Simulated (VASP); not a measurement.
# YMg3 (Fm-3m) in VASP: a series of runs, part 2 of 3

VASP 6.6.1. The steps go on from the part before.

### Step 4. Single point, PBEsol+D4

INCAR

```
ALGO = Normal
EDIFF = 1E-7
ENCUT = 520
GGA = PS
ISIF = 2
ISMEAR = -1
IVDW = 13
LASPH = T
LCHARG = T
LELF = T
LREAL = F
LVHAR = T
LWAVE = F
NBANDS = 16
NELM = 80
PREC = Accurate
SIGMA = 0.1
```

KPOINTS

```
k-points
0
Gamma
  4 4 4
```

POSCAR

```
YMg3
1.0
    0.0000000000      3.6497825700      3.6497825700
    3.6497825700      0.0000000000      3.6497825700
    3.6497825700      3.6497825700      0.0000000000
Y Mg
1 3
Direct
    0.0000000000      0.0000000000      0.0000000000
    0.2500000000      0.2500000000      0.2500000000
    0.5000000000      0.5000000000      0.5000000000
    0.7500000000      0.7500000000      0.7500000000
```

Potentials or basis: VASP PAW PBE potentials, release 64 (Y_sv, Mg).

Started as:

```
> cat potpaw_PBE.64/Y_sv/POTCAR potpaw_PBE.64/Mg/POTCAR > POTCAR
> mpirun -np 1 vasp_std > vasp.out
```

OUTCAR:

```text
EDIFF = 1E-7
   ENCUT = 520
   GGA = PS
   ISIF = 2
   ISMEAR = -1
   IVDW = 13
   LASPH = T
   LREAL = F
   NELM = 80
   PREC = Accurate

 ion  position               nearest neighbor table
   1  0.000  0.000  0.000-   2 3.16   4 3.16   4 3.16   4 3.16   4 3.16   2 3.16   2 3.16   2 3.16
                             3 3.65   3 3.65   3 3.65   3 3.65   3 3.65   3 3.65
   2  0.250  0.250  0.250-   1 3.16   3 3.16   1 3.16   1 3.16   1 3.16   3 3.16   3 3.16   3 3.16
                             4 3.65   4 3.65   4 3.65   4 3.65   4 3.65   4 3.65
   3  0.500  0.500  0.500-   2 3.16   4 3.16   2 3.16   2 3.16   2 3.16   4 3.16   4 3.16   4 3.16
                             1 3.65   1 3.65   1 3.65   1 3.65   1 3.65   1 3.65
   4  0.750  0.750  0.750-   1 3.16   3 3.16   3 3.16   3 3.16   3 3.16   1 3.16   1 3.16   1 3.16
                             2 3.65   2 3.65   2 3.65   2 3.65   2 3.65   2 3.65

  LATTYP: Found a face centered cubic cell.
 ALAT       =     7.2995651400

  Lattice vectors:

 A1 = (   0.0000000000,   3.6497825700,   3.6497825700)
 A2 = (   3.6497825700,   0.0000000000,   3.6497825700)
 A3 = (   3.6497825700,   3.6497825700,   0.0000000000)

Analysis of symmetry for initial positions (statically):
=====================================================================
 Subroutine PRICEL returns:
 Original cell was already a primitive cell.

 Routine SETGRP: Setting up the symmetry group for a
 face centered cubic supercell.

 Subroutine GETGRP returns: Found 48 space group operations
 (whereof 48 operations were pure point group operations)
 out of a pool of 48 trial point group operations.

The static configuration has the point symmetry O_h .

Analysis of symmetry for dynamics (positions and initial velocities):
=====================================================================
 Subroutine PRICEL returns:
 Original cell was already a primitive cell.

 Routine SETGRP: Setting up the symmetry group for a
 face centered cubic supercell.

 Subroutine GETGRP returns: Found 48 space group operations
 (whereof 48 operations were pure point group operations)
 out of a pool of 48 trial point group operations.

The dynamic configuration has the point symmetry O_h .

 Subroutine INISYM returns: Found 48 space group operations
 (whereof 48 operations are pure point group operations),
 and found     1 'primitive' translations

----------------------------------------------------------------------------------------

                                     Primitive cell

  volume of cell :      97.2369

  direct lattice vectors                    reciprocal lattice vectors
     0.000000000  3.649782570  3.649782570    -0.136994462  0.136994462  0.136994462
     3.649782570  0.000000000  3.649782570     0.136994462 -0.136994462  0.136994462
     3.649782570  3.649782570  0.000000000     0.136994462  0.136994462 -0.136994462

  length of vectors
     5.161572010  5.161572010  5.161572010     0.237281369  0.237281369  0.237281369

  position of ions in fractional coordinates (direct lattice)
     0.000000000  0.000000000  0.000000000
     0.250000000  0.250000000  0.250000000
     0.500000000  0.500000000  0.500000000
     0.750000000  0.750000000  0.750000000

  ion indices of the primitive-cell ions
   primitive index   ion index
                 1           1
                 2           2
[... 33 lines left out ...]
  0.500000  0.000000  0.000000      4.000000
  0.250000  0.250000  0.000000      6.000000
  0.500000  0.250000  0.000000     24.000000
 -0.250000  0.250000  0.000000     12.000000
  0.500000  0.500000  0.000000      3.000000
 -0.250000  0.500000  0.250000      6.000000
   k-points           NKPTS =      8   k-points in BZ     NKDIM =      8   number of bands    NBANDS=     16
   number of dos      NEDOS =    301   number of ions     NIONS =      4
   total plane-waves  NPLWV =  64000
   dimension x,y,z NGX =    40 NGY =   40 NGZ =   40
   dimension x,y,z NGXF=    80 NGYF=   80 NGZF=   80
   ions per type =               1   3
   NGX,Y,Z   is equivalent  to a cutoff of  12.88, 12.88, 12.88 a.u.
   NGXF,Y,Z  is equivalent  to a cutoff of  25.77, 25.77, 25.77 a.u.
 SYSTEM =  unknown system
   PREC   = accura    normal or accurate (medium, high low for compatibility)
   ISTART =      0    job   : 0-new  1-cont  2-samecut
   ICHARG =      2    charge: 1-file 2-atom 10-const
   ISPIN  =      1    spin polarized calculation?
   LNONCOLLINEAR =      F non collinear calculations
   LSORBIT =      F    spin-orbit coupling
   LASPH  =      T    aspherical Exc in radial PAW
   ENCUT  =  520.0 eV  38.22 Ry    6.18 a.u.   9.60  9.60  9.60*2*pi/ulx,y,z
   NELM   =     80;   NELMIN=  2; NELMDL= -5     # of ELM steps
   EDIFF  = 0.1E-06   stopping-criterion for ELM
   LREAL  =      F    real-space projection
   EDIFFG = 0.1E-05   stopping-criterion for IOM
   NSW    =      0    number of steps for IOM
   IBRION =     -1    ionic relax: 0-MD 1-quasi-New 2-CG
   NFREE  =      0    steps in history (QN), initial steepest desc. (CG)
   ISIF   =      2    stress and relaxation
   ISYM   =      2    0-nonsym 1-usesym 2-fastsym
   POTIM  = 0.5000    time-step for ionic-motion
   TEBEG  =    0.0;   TEEND  =   0.0 temperature during run
   PSTRESS=    0.0 pullay stress
   NELECT =      17.0000    total number of electrons
   NUPDOWN=      -1.0000    fix difference up-down
   EMIN   =  10.00;   EMAX   =-10.00  energy-range for DOS
   EFERMI =   0.00;   METHOD = LEGACY
   ISMEAR =    -1;   SIGMA  =   0.10  broadening in eV -4-tet -1-fermi 0-gaus
   EFERMI_NEDOS =   21; number of points for ismear=-14 and -15
   IALGO  =     38    algorithm
   IMIX   =      4    mixing-type and parameters
     AMIX     =   0.40;   BMIX     =  1.00
     AMIX_MAG =   1.60;   BMIX_MAG =  1.00
  volume/ion in A,a.u.               =      24.31       164.05
  Fermi-wavevector in a.u.,A,eV,Ry     =   0.915407  1.729868 11.401269  0.837970
  Thomas-Fermi vector in A             =   2.040145
   LORBIT       =      0    0 simple, 1 ext, 2 COOP (PROOUT), +10 PAW based schemes
   GGA     = PS    functional components
   LHFCALC =     F    Hartree Fock is set to
   AEXX    =    0.0000 exact exchange contribution
   IVDW    =    13    specifies the selected vdW correction
   LEPSILON=     F    determine dielectric tensor
   LRPA    =     F    only Hartree local field effects (RPA)
 non-spin polarized calculation
  energy-cutoff  :      520.00
  volume of cell :       97.24
 maximum number of plane-waves:      2685
 NGX is ok and might be reduce to    40
   NGX = 19   NGY = 19   NGZ = 19

 number of electron      17.0000001 magnetization

 Free energy of the ion-electron system (eV)
  ---------------------------------------------------
  ext. energy  EPLUGINS =         0.00000000
  ---------------------------------------------------
  free energy    TOTEN  =       -12.41910411 eV

  energy without entropy =      -12.38908558  energy(sigma->0) =      -12.40409484

 E-fermi :   2.6241     XC(G=0):  -9.0106

 val. band max:        2.2784153329   @ k =  -0.2500   0.2500   0.0000
 cond. band min:       2.7979818997   @ k =   0.5000   0.5000   0.0000
 fundamental gap:      0.5195665668
 Fermi energy:         2.6241174944

 k-point     1 :       0.0000    0.0000    0.0000
  band No.  band energies     occupation
      1     -40.0752      2.00000
      2     -20.1074      2.00000
      3     -20.1074      2.00000
      4     -20.1074      2.00000
      5      -3.5001      2.00000
      6       2.1888      1.97459
[... 129 lines left out ...]
      3     -20.1169      2.00000
      4     -20.1127      2.00000
      5      -0.4009      2.00000
      6      -0.0996      2.00000
[... 8 lines left out ...]
     15       7.9101      0.00000
     16       7.9101      0.00000

------------------------ aborting loop because EDIFF is reached ----------------------------------------

  DFT-D4 for vdW energy calculation

  Edisp (eV):   -0.37824

  FORCE on cell =-STRESS in cart. coord.  units (eV):
  Direction    XX          YY          ZZ          XY          YZ          ZX
  --------------------------------------------------------------------------------------
  -------------------------------------------------------------------------------------
  Total      -0.83922    -0.83922    -0.83922     0.00000     0.00000    -0.00000
  in kB     -13.82793   -13.82793   -13.82793     0.00000     0.00000    -0.00000
  external pressure =      -13.83 kB  Pullay stress =        0.00 kB

 VOLUME and BASIS-vectors are now :
 -----------------------------------------------------------------------------
  energy-cutoff  :      520.00
  volume of cell :       97.24
      direct lattice vectors                 reciprocal lattice vectors
     0.000000000  3.649782570  3.649782570    -0.136994462  0.136994462  0.136994462
     3.649782570  0.000000000  3.649782570     0.136994462 -0.136994462  0.136994462
     3.649782570  3.649782570  0.000000000     0.136994462  0.136994462 -0.136994462

 POSITION                                       TOTAL-FORCE (eV/Angst)
 -----------------------------------------------------------------------------------
      0.00000      0.00000      0.00000         0.000000     -0.000000     -0.000000
      1.82489      1.82489      1.82489         0.000000      0.000000      0.000000
      3.64978      3.64978      3.64978         0.000000     -0.000000     -0.000000
      5.47467      5.47467      5.47467        -0.000000     -0.000000     -0.000000
 -----------------------------------------------------------------------------------
    total drift:                               -0.000000      0.000000     -0.000000

  FREE ENERGIE OF THE ION-ELECTRON SYSTEM (eV)
  ---------------------------------------------------
  free  energy   TOTEN  =       -12.7973482837 eV

  energy  without entropy=      -12.7673297524  energy(sigma->0) =      -12.78233902
```

OSZICAR:

```text
N       E                     dE             d eps       ncg     rms          rms(c)
DAV:   1     0.350404494305E+02    0.35040E+02   -0.68057E+03   256   0.870E+02
DAV:   2    -0.102060936292E+02   -0.45247E+02   -0.42882E+02   336   0.159E+02
DAV:   3    -0.127651058234E+02   -0.25590E+01   -0.24737E+01   400   0.242E+01
DAV:   4    -0.128271915683E+02   -0.62086E-01   -0.62060E-01   360   0.381E+00
DAV:   5    -0.128281259570E+02   -0.93439E-03   -0.93437E-03   352   0.415E-01    0.215E+01
DAV:   6    -0.124677075066E+02    0.36042E+00   -0.63728E-01   344   0.370E+00    0.150E+01
DAV:   7    -0.124429305904E+02    0.24777E-01   -0.49579E-01   344   0.323E+00    0.165E+00
DAV:   8    -0.124206729601E+02    0.22258E-01   -0.17666E-01   296   0.221E+00    0.300E-01
DAV:   9    -0.124197990604E+02    0.87390E-03   -0.67523E-03   328   0.490E-01    0.223E-01
DAV:  10    -0.124191619743E+02    0.63709E-03   -0.23596E-03   320   0.252E-01    0.102E-01
DAV:  11    -0.124191106501E+02    0.51324E-04   -0.16122E-04   288   0.102E-01    0.558E-02
DAV:  12    -0.124191093767E+02    0.12734E-05   -0.50686E-06   424   0.108E-02    0.391E-02
DAV:  13    -0.124191043361E+02    0.50406E-05   -0.32241E-05   304   0.285E-02    0.151E-02
DAV:  14    -0.124191043689E+02   -0.32800E-07   -0.32580E-06   344   0.996E-03    0.678E-03
DAV:  15    -0.124191041925E+02    0.17645E-06   -0.15327E-07   296   0.233E-03    0.420E-03
DAV:  16    -0.124191041082E+02    0.84239E-07   -0.63073E-08   192   0.170E-03
   1 F= -.12797348E+02 E0= -.12782339E+02  d E =-.300185E-01
```

stdout:

```text
POSCAR found type information on POSCAR Y Mg
 POSCAR found :  2 types and       4 ions
 scaLAPACK will be used
 -----------------------------------------------------------------------------
|                                                                             |
|                                                                             |
|     You enforced a specific xc type in the INCAR file but a different       |
|     I HOPE YOU KNOW WHAT YOU ARE DOING!                                     |
|                                                                             |
 -----------------------------------------------------------------------------

 LDA part: xc-table for (Slater+PW92), standard interpolation
 POSCAR, INCAR and KPOINTS ok, starting setup
 FFT: planning ... GRIDC
 FFT: planning ... GRID_SOFT
 FFT: planning ... GRID
 WAVECAR not read
 entering main loop
```

It took 18 s on 1 thread of Intel Xeon Platinum 8559C (Emerald Rapids), shared host; peak memory 0.25 GiB.

Results:

```
Free energy                : -12.7973 eV
Pressure                   : -1.4 GPa
Band gap on the k mesh     : none (metal or under the smearing width)
Dispersion energy per atom : -0.095 eV
```

Levels at points of the mesh, in eV from the Fermi level:
```tsv
k point	band 5	band 6	band 7	band 8	band 9	band 10	band 11	band 12
(0.00, 0.00, 0.00)	-6.12	-0.44	-0.44	-0.44	1.05	1.05	2.20	2.20
(0.50, 0.00, 0.00)	-3.99	-3.90	-0.62	-0.62	1.15	1.70	1.70	1.79
(0.50, 0.50, 0.00)	-3.48	-3.14	-1.88	-0.51	-0.51	0.17	1.84	1.84
```

Caveat: the k mesh is coarse (spacing up to 0.37 Å⁻¹), so the values aren't converged; the PAW data sets were made with another functional, which shifts forces and pressure a little; pairwise dispersion overbinds metals, which lowers pressure and volume.

### Step 5. Single point, PBEsol+D4

INCAR

```
PREC = Accurate
ENCUT = 520
EDIFF = 1E-7
ISMEAR = -1
SIGMA = 0.1
LREAL = F
LASPH = T
NELM = 60
ALGO = Normal
ISIF = 2
LWAVE = F
LCHARG = F
GGA = PS
IVDW = 13
NBANDS = 16
```

KPOINTS

```
regular mesh
0
Gamma
  5 5 5
```

POSCAR is that of step 4.

Potentials or basis: VASP PAW PBE potentials, release 64 (Y_sv, Mg).

Started as:

```
> cat potpaw_PBE.64/Y_sv/POTCAR potpaw_PBE.64/Mg/POTCAR > POTCAR
> mpirun -np 1 vasp_std > vasp.out
```

OUTCAR:

```text
PREC = Accurate
   ENCUT = 520
   EDIFF = 1E-7
   ISMEAR = -1
   LREAL = F
   LASPH = T
   NELM = 60
   ISIF = 2
   GGA = PS
   IVDW = 13

 ion  position               nearest neighbor table
   1  0.000  0.000  0.000-   2 3.16   4 3.16   4 3.16   4 3.16   4 3.16   2 3.16   2 3.16   2 3.16
                             3 3.65   3 3.65   3 3.65   3 3.65   3 3.65   3 3.65
   2  0.250  0.250  0.250-   1 3.16   3 3.16   1 3.16   1 3.16   1 3.16   3 3.16   3 3.16   3 3.16
                             4 3.65   4 3.65   4 3.65   4 3.65   4 3.65   4 3.65
   3  0.500  0.500  0.500-   2 3.16   4 3.16   2 3.16   2 3.16   2 3.16   4 3.16   4 3.16   4 3.16
                             1 3.65   1 3.65   1 3.65   1 3.65   1 3.65   1 3.65
   4  0.750  0.750  0.750-   1 3.16   3 3.16   3 3.16   3 3.16   3 3.16   1 3.16   1 3.16   1 3.16
                             2 3.65   2 3.65   2 3.65   2 3.65   2 3.65   2 3.65

  LATTYP: Found a face centered cubic cell.
 ALAT       =     7.2995651400

  Lattice vectors:

 A1 = (   0.0000000000,   3.6497825700,   3.6497825700)
 A2 = (   3.6497825700,   0.0000000000,   3.6497825700)
 A3 = (   3.6497825700,   3.6497825700,   0.0000000000)

Analysis of symmetry for initial positions (statically):
[... 168 lines left out ...]
 Fermi energy:         2.7823969339

 k-point     1 :       0.0000    0.0000    0.0000
  band No.  band energies     occupation
      1     -40.0463      2.00000
      2     -20.0808      2.00000
      3     -20.0808      2.00000
      4     -20.0808      2.00000
      5      -3.5004      2.00000
      6       2.1948      1.99440
[... 167 lines left out ...]
      3     -20.0884      2.00000
      4     -20.0851      2.00000
      5      -1.1915      2.00000
      6       0.1533      2.00000
[... 8 lines left out ...]
     15       7.7570      0.00000
     16       8.2623      0.00000

------------------------ aborting loop because EDIFF is reached ----------------------------------------

  DFT-D4 for vdW energy calculation

  Edisp (eV):   -0.37824

  FORCE on cell =-STRESS in cart. coord.  units (eV):
  Direction    XX          YY          ZZ          XY          YZ          ZX
  --------------------------------------------------------------------------------------
  -------------------------------------------------------------------------------------
  Total      -0.82520    -0.82520    -0.82520     0.00000    -0.00000     0.00000
  in kB     -13.59687   -13.59687   -13.59687     0.00000    -0.00000     0.00000
  external pressure =      -13.60 kB  Pullay stress =        0.00 kB

 VOLUME and BASIS-vectors are now :
 -----------------------------------------------------------------------------
  energy-cutoff  :      520.00
  volume of cell :       97.24
      direct lattice vectors                 reciprocal lattice vectors
     0.000000000  3.649782570  3.649782570    -0.136994462  0.136994462  0.136994462
     3.649782570  0.000000000  3.649782570     0.136994462 -0.136994462  0.136994462
     3.649782570  3.649782570  0.000000000     0.136994462  0.136994462 -0.136994462

 POSITION                                       TOTAL-FORCE (eV/Angst)
 -----------------------------------------------------------------------------------
      0.00000      0.00000      0.00000         0.000000      0.000000     -0.000000
      1.82489      1.82489      1.82489         0.000000     -0.000000      0.000000
      3.64978      3.64978      3.64978         0.000000      0.000000     -0.000000
      5.47467      5.47467      5.47467        -0.000000      0.000000     -0.000000
 -----------------------------------------------------------------------------------
    total drift:                               -0.000000      0.000000     -0.000000

  FREE ENERGIE OF THE ION-ELECTRON SYSTEM (eV)
  ---------------------------------------------------
  free  energy   TOTEN  =       -12.7638596810 eV

  energy  without entropy=      -12.7046790335  energy(sigma->0) =      -12.73426936
```

OSZICAR:

```text
N       E                     dE             d eps       ncg     rms          rms(c)
DAV:   1     0.338476385693E+02    0.33848E+02   -0.69189E+03   320   0.880E+02
DAV:   2    -0.103752732439E+02   -0.44223E+02   -0.42223E+02   416   0.161E+02
DAV:   3    -0.127252782263E+02   -0.23500E+01   -0.23032E+01   512   0.235E+01
DAV:   4    -0.127829259002E+02   -0.57648E-01   -0.57608E-01   408   0.409E+00
DAV:   5    -0.127844464342E+02   -0.15205E-02   -0.15205E-02   464   0.562E-01    0.214E+01
DAV:   6    -0.124324537140E+02    0.35199E+00   -0.62699E-01   392   0.367E+00    0.149E+01
DAV:   7    -0.124092504196E+02    0.23203E-01   -0.48107E-01   464   0.312E+00    0.163E+00
DAV:   8    -0.123871548051E+02    0.22096E-01   -0.16518E-01   392   0.207E+00    0.295E-01
DAV:   9    -0.123870242220E+02    0.13058E-03   -0.23675E-02   376   0.865E-01    0.211E-01
DAV:  10    -0.123855936439E+02    0.14306E-02   -0.38660E-03   400   0.340E-01    0.493E-02
DAV:  11    -0.123856233829E+02   -0.29739E-04   -0.54780E-04   424   0.119E-01    0.394E-02
DAV:  12    -0.123856156111E+02    0.77718E-05   -0.71658E-05   392   0.561E-02    0.167E-02
DAV:  13    -0.123856155774E+02    0.33692E-07   -0.11943E-05   384   0.220E-02    0.421E-03
DAV:  14    -0.123856155056E+02    0.71838E-07   -0.59332E-07   408   0.500E-03
   1 F= -.12763860E+02 E0= -.12734269E+02  d E =-.591806E-01
```

Wall time 18 s (1 thread of Intel Xeon Platinum 8559C (Emerald Rapids), shared host); peak memory 0.25 GiB.

What came out:

```yaml
Free_energy: -12.7639 eV
Pressure: -1.4 GPa
Band_gap_on_the_k_mesh: none (metal or under the smearing width)
Dispersion_energy_per_atom: -0.095 eV
```

Caveat: the PAW data sets were made with another functional, which shifts forces and pressure a little; pairwise dispersion overbinds metals, which lowers pressure and volume.

[end of part 2 of 3]
